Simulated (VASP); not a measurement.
# A VASP study of ZrN (PBEsol + D3(BJ)): structure first, properties next, part 4 of 4

Wanted: the relaxed cell of ZrN and its properties. The start is a cell from a database of measured crystal structures.

VASP 6.6.1; PBEsol with D3(BJ); plane waves and PAW (Zr_sv, N).

Still holding for the runs below: This run has no spin polarisation. Its electron count is odd, so without a moment it is a metal by construction.

So far. Step 5 (Band structure (PBEsol + D3(BJ))): Of the bands kept, 3 cross the Fermi level on this path. Step 6 (Total and projected DOS (PBEsol + D3(BJ))): The finer mesh and the other smearing move the Fermi level by +0.08 eV from the 9×9×9 run, one measure of the sampling error in the zero of the bands above. Of the states within 0.3 eV of the Fermi level, the largest shares in the PAW spheres are Zr d 54 % and N p 14 %. The relaxed cell has a = 4.521 Å (conventional setting).

The database entry behind the starting cell differs from later determinations by our own check (an axis about 0.5 % long against later determinations), so it need not match the best structure at ambient conditions.

## 8. Zone-centre phonons (PBEsol + D3(BJ)) (continued)

The modes at Γ (shares of kinetic energy by element, %):

| mode | frequency (cm⁻¹) | symmetry | Zr % | N % |
| --- | --- | --- | --- | --- |
| 1 | 0.0 | acoustic | 87 | 13 |
| 2 | 0.0 | acoustic | 87 | 13 |
| 3 | 0.0 | acoustic | 87 | 13 |
| 4 | 520.6 | T1u | 13 | 87 |
| 5 | 520.6 | T1u | 13 | 87 |
| 6 | 520.6 | T1u | 13 | 87 |

Displacements in mode 5 (520.6 cm⁻¹), the largest set to 1:
```
Zr1  0.00  0.00 -0.15
N2   0.00  0.00  1.00
```

The three acoustic modes come out at zero, and all others are real. By the characters of their eigenvectors the optical modes sort into (cm⁻¹) infrared active: T1u 521.

## 9. Field gradients at the nuclei (PBEsol + D3(BJ))

Field gradients probe how far the charge around each nucleus departs from cubic symmetry; LASPH keeps the non-spherical terms inside the spheres.

INCAR reads:

```
SYSTEM = ZrN
PREC = Accurate
ENCUT = 520
EDIFF = 1E-07
NELM = 100
ISMEAR = 0
SIGMA = 0.05
LREAL = .FALSE.
ALGO = Normal
GGA = PS
IVDW = 12
NBANDS = 14
LASPH = .TRUE.
LORBIT = 11
LWAVE = .FALSE.
LCHARG = .FALSE.
KPAR = 2
LEFG = .TRUE.
```

POSCAR reads:

```
ZrN
1.0
    0.0000000000      2.2607172394      2.2607172394
    2.2607172394      0.0000000000      2.2607172394
    2.2607172394      2.2607172394      0.0000000000
Zr N
1 1
Direct
    0.5000000000      0.5000000000      0.5000000000
    0.0000000000      0.0000000000      0.0000000000
```

KPOINTS reads:

```
Automatic mesh
0
Gamma
9 9 9
0 0 0
```

The projector-augmented-wave data sets are Zr_sv and N (PBE family, release 64).

On the command line:

```console
$ mpirun -np 2 vasp_std
```

The program printed:

```text
[... set-up lines as in an earlier step ...]
 entering main loop
       N       E                     dE             d eps       ncg     rms          rms(c)
[... 12 cycles as in an earlier step ...]
DAV:  13    -0.215457586278E+02    0.91723E-07   -0.45760E-07  1136   0.685E-03
ion   1
     0.0000000    -0.0000000    -0.0000000     0.0000000     0.0000000     0.0000000
     0.0000523    -0.0000000    -0.0000000     0.0000000     0.0000000     0.0000000
     0.0000720    -0.0000000    -0.0000000     0.0000000     0.0000000     0.0000000
     0.0000992    -0.0000000    -0.0000000     0.0000000     0.0000000     0.0000000
     0.0001366    -0.0000000    -0.0000000     0.0000000     0.0000000     0.0000000

     0.0000000    -0.0000000    -0.0000000     0.0000000     0.0000000     0.0000000
     0.0000523    -0.0000000    -0.0000000     0.0000000     0.0000000     0.0000000
     0.0000720    -0.0000000    -0.0000000     0.0000000     0.0000000     0.0000000
     0.0000992    -0.0000000    -0.0000000     0.0000000     0.0000000     0.0000000
     0.0001366    -0.0000000    -0.0000000     0.0000000     0.0000000     0.0000000

ion   2
     0.0000000     0.0000000     0.0000000    -0.0000000    -0.0000000     0.0000000
     0.0000281     0.0000000     0.0000000    -0.0000000    -0.0000000     0.0000000
     0.0000381     0.0000000     0.0000000    -0.0000000    -0.0000000     0.0000000
     0.0000517     0.0000000     0.0000000    -0.0000000    -0.0000000     0.0000000
     0.0000701     0.0000000     0.0000000    -0.0000000    -0.0000000     0.0000000

     0.0000000     0.0000000     0.0000000    -0.0000000    -0.0000000     0.0000000
     0.0000281     0.0000000     0.0000000    -0.0000000    -0.0000000     0.0000000
     0.0000381     0.0000000     0.0000000    -0.0000000    -0.0000000     0.0000000
     0.0000517     0.0000000     0.0000000    -0.0000000    -0.0000000     0.0000000
     0.0000701     0.0000000     0.0000000    -0.0000000    -0.0000000     0.0000000

   1 F= -.22416486E+02 E0= -.22415319E+02  d E =-.233366E-02
```

It took 12 s on 2 MPI ranks of AMD EPYC 7R43, shared host; peak memory 0.23 GiB; 22 s of CPU time.

From OUTCAR (step 9):

```text
   NELECT =      17.0000    total number of electrons

 E-fermi :  12.3237

 Edisp (eV)   -0.87073

  Total      -0.00064    -0.00064    -0.00064     0.00000     0.00000     0.00000
  in kB      -0.04404    -0.04404    -0.04404     0.00000     0.00000     0.00000
  external pressure =       -0.04 kB  Pullay stress =        0.00 kB

  FREE ENERGIE OF THE ION-ELECTRON SYSTEM (eV)
  ---------------------------------------------------
  free  energy   TOTEN  =       -22.4164856344 eV

  energy  without entropy=      -22.4141519757  energy(sigma->0) =      -22.41531881

 Electric field gradients after diagonalization (V/A^2)
 (convention: |V_zz| > |V_xx| > |V_yy|)
----------------------------------------------------------------------
 ion       V_xx      V_yy      V_zz     asymmetry (V_yy - V_xx)/ V_zz
----------------------------------------------------------------------
   1      -0.000    -0.000     0.000       0.000
   2      -0.001    -0.001     0.002       0.000
----------------------------------------------------------------------

[... 17 parts as in an earlier step ...]

[... 2 further parts left out ...]
```

Numbers from this step:

- irreducible k-points: 35
- pressure: -0.004404 GPa

Electric field gradients, by row:

| atom | Vxx (V/Å²) | Vyy (V/Å²) | Vzz (V/Å²) | asymmetry |
| --- | --- | --- | --- | --- |
| Zr1 | 0 | 0 | 0 | - |
| N2 | -0.001 | -0.001 | 0.002 | - |

All gradients vanish within the noise.

The run ends at a pressure of 0.00 GPa.

## 10. Results

```json
{
  "relaxed volume": "11.55 Å³/atom",
  "relaxed conventional cell a, b, c": "4.521, 4.521, 4.521 Å",
  "space group after relaxing, within 0.02 Å": "Fm-3m (No. 225)",
  "band gap": "none, a metal",
  "DOS at the Fermi level": "0.643 states/eV/cell",
  "shallowest level of the frozen cores": "Zr1 3d, 169.1 eV deep",
  "highest zone-centre mode": "521 cm⁻¹",
  "largest field gradient Vzz": "zero within the noise on all sites"
}
```

In words: With PBEsol + D3(BJ), ZrN relaxes to 11.55 Å³/atom in space group Fm-3m (held by the symmetry of the run) and comes out as a metal. Against the listed cell the volume lies -5.0 %. Band structure (PBEsol + D3(BJ)): Of the bands kept, 3 cross the Fermi level on this path. Zone-centre phonons (PBEsol + D3(BJ)): The highest mode in this list at Γ, 520.6 cm⁻¹, is mostly motion of N (87 % of the kinetic energy). Spin-orbit coupling is left out; it would split some degenerate bands. The k-sampling is coarse for a metal, so the Fermi level, pressures and the shape of the cell carry errors. With an odd electron count and no spin the cell is a metal by construction. Modes at Γ alone can't show that the crystal is stable at other wave vectors. No search among competing phases was made, and a listed structure need not be the one stable at ambient conditions. All values are for a static lattice at zero temperature.

[Lines on the potential files, build, host, timing and source positions are cut from VASP's logs without a mark.]

[Logs are printed without paths, hosts, clocks, repeated set-up lines and the standing remarks that a program may print on its own settings, such as how far it seeks lower states.]

[Hosts, paths, dates, database ids (printed as entryN), source tags and the programs' standing remarks are cut or masked in the printed files.]

[A measured line is paired with the nearest computed mode of its activity, which favours agreement.]

[In band tables of VASP the shares of atoms and orbitals are scaled to a sum of 1 inside the atoms' spheres.]
